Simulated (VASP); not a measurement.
SbAs, 2 atoms in the cell. Symmetry: R-3m, No. 166, trigonal system. Conventional cell: a = 4.052 Å, b = 4.052 Å, c = 10.909 Å, α = 90.00°, β = 90.00°, γ = 120.00°. Sb (site symmetry -3m) has 6 As at 2.96 Å as nearest neighbours. Around As (site symmetry -3m) lie 6 Sb at 2.96 Å. Measurements of this composition are mostly on another form, of space group No. 160. The cell isn't the ideal one: volume scaled by 1.02.

| Item | Value |
| --- | --- |
| Program | VASP 6.6.1 |
| Task | single point |
| Functional | PBE |
| Potentials or basis | VASP PAW PBE potentials, release 64 (Sb, As) |
| Cutoff | 520 eV |
| k mesh | 8 × 8 × 8 |
| Occupations | fermi-dirac, width 0.05 eV |
| Spin | no spin polarisation |
| Dipole correction | no |
| Further INCAR settings | ALGO = Fast; EDIFF = 1e-07; NBANDS = 12 |

Potentials or basis: VASP PAW PBE potentials, release 64 (Sb, As).

Launch:

```console
$ cat potpaw_PBE.64/Sb/POTCAR potpaw_PBE.64/As/POTCAR > POTCAR
$ mpirun -np 1 vasp_std > vasp.out
```

Hardware: 1 thread of Intel(R) Xeon(R) 6975P-C (Granite Rapids), with other jobs on the host.

Problem. How long does it take, and how much memory?

Solution. Wall time 14 s on 1 thread of Intel(R) Xeon(R) 6975P-C (Granite Rapids) (shared host), peak memory 0.2 GiB. Counts: scf iterations 14, k points 65.
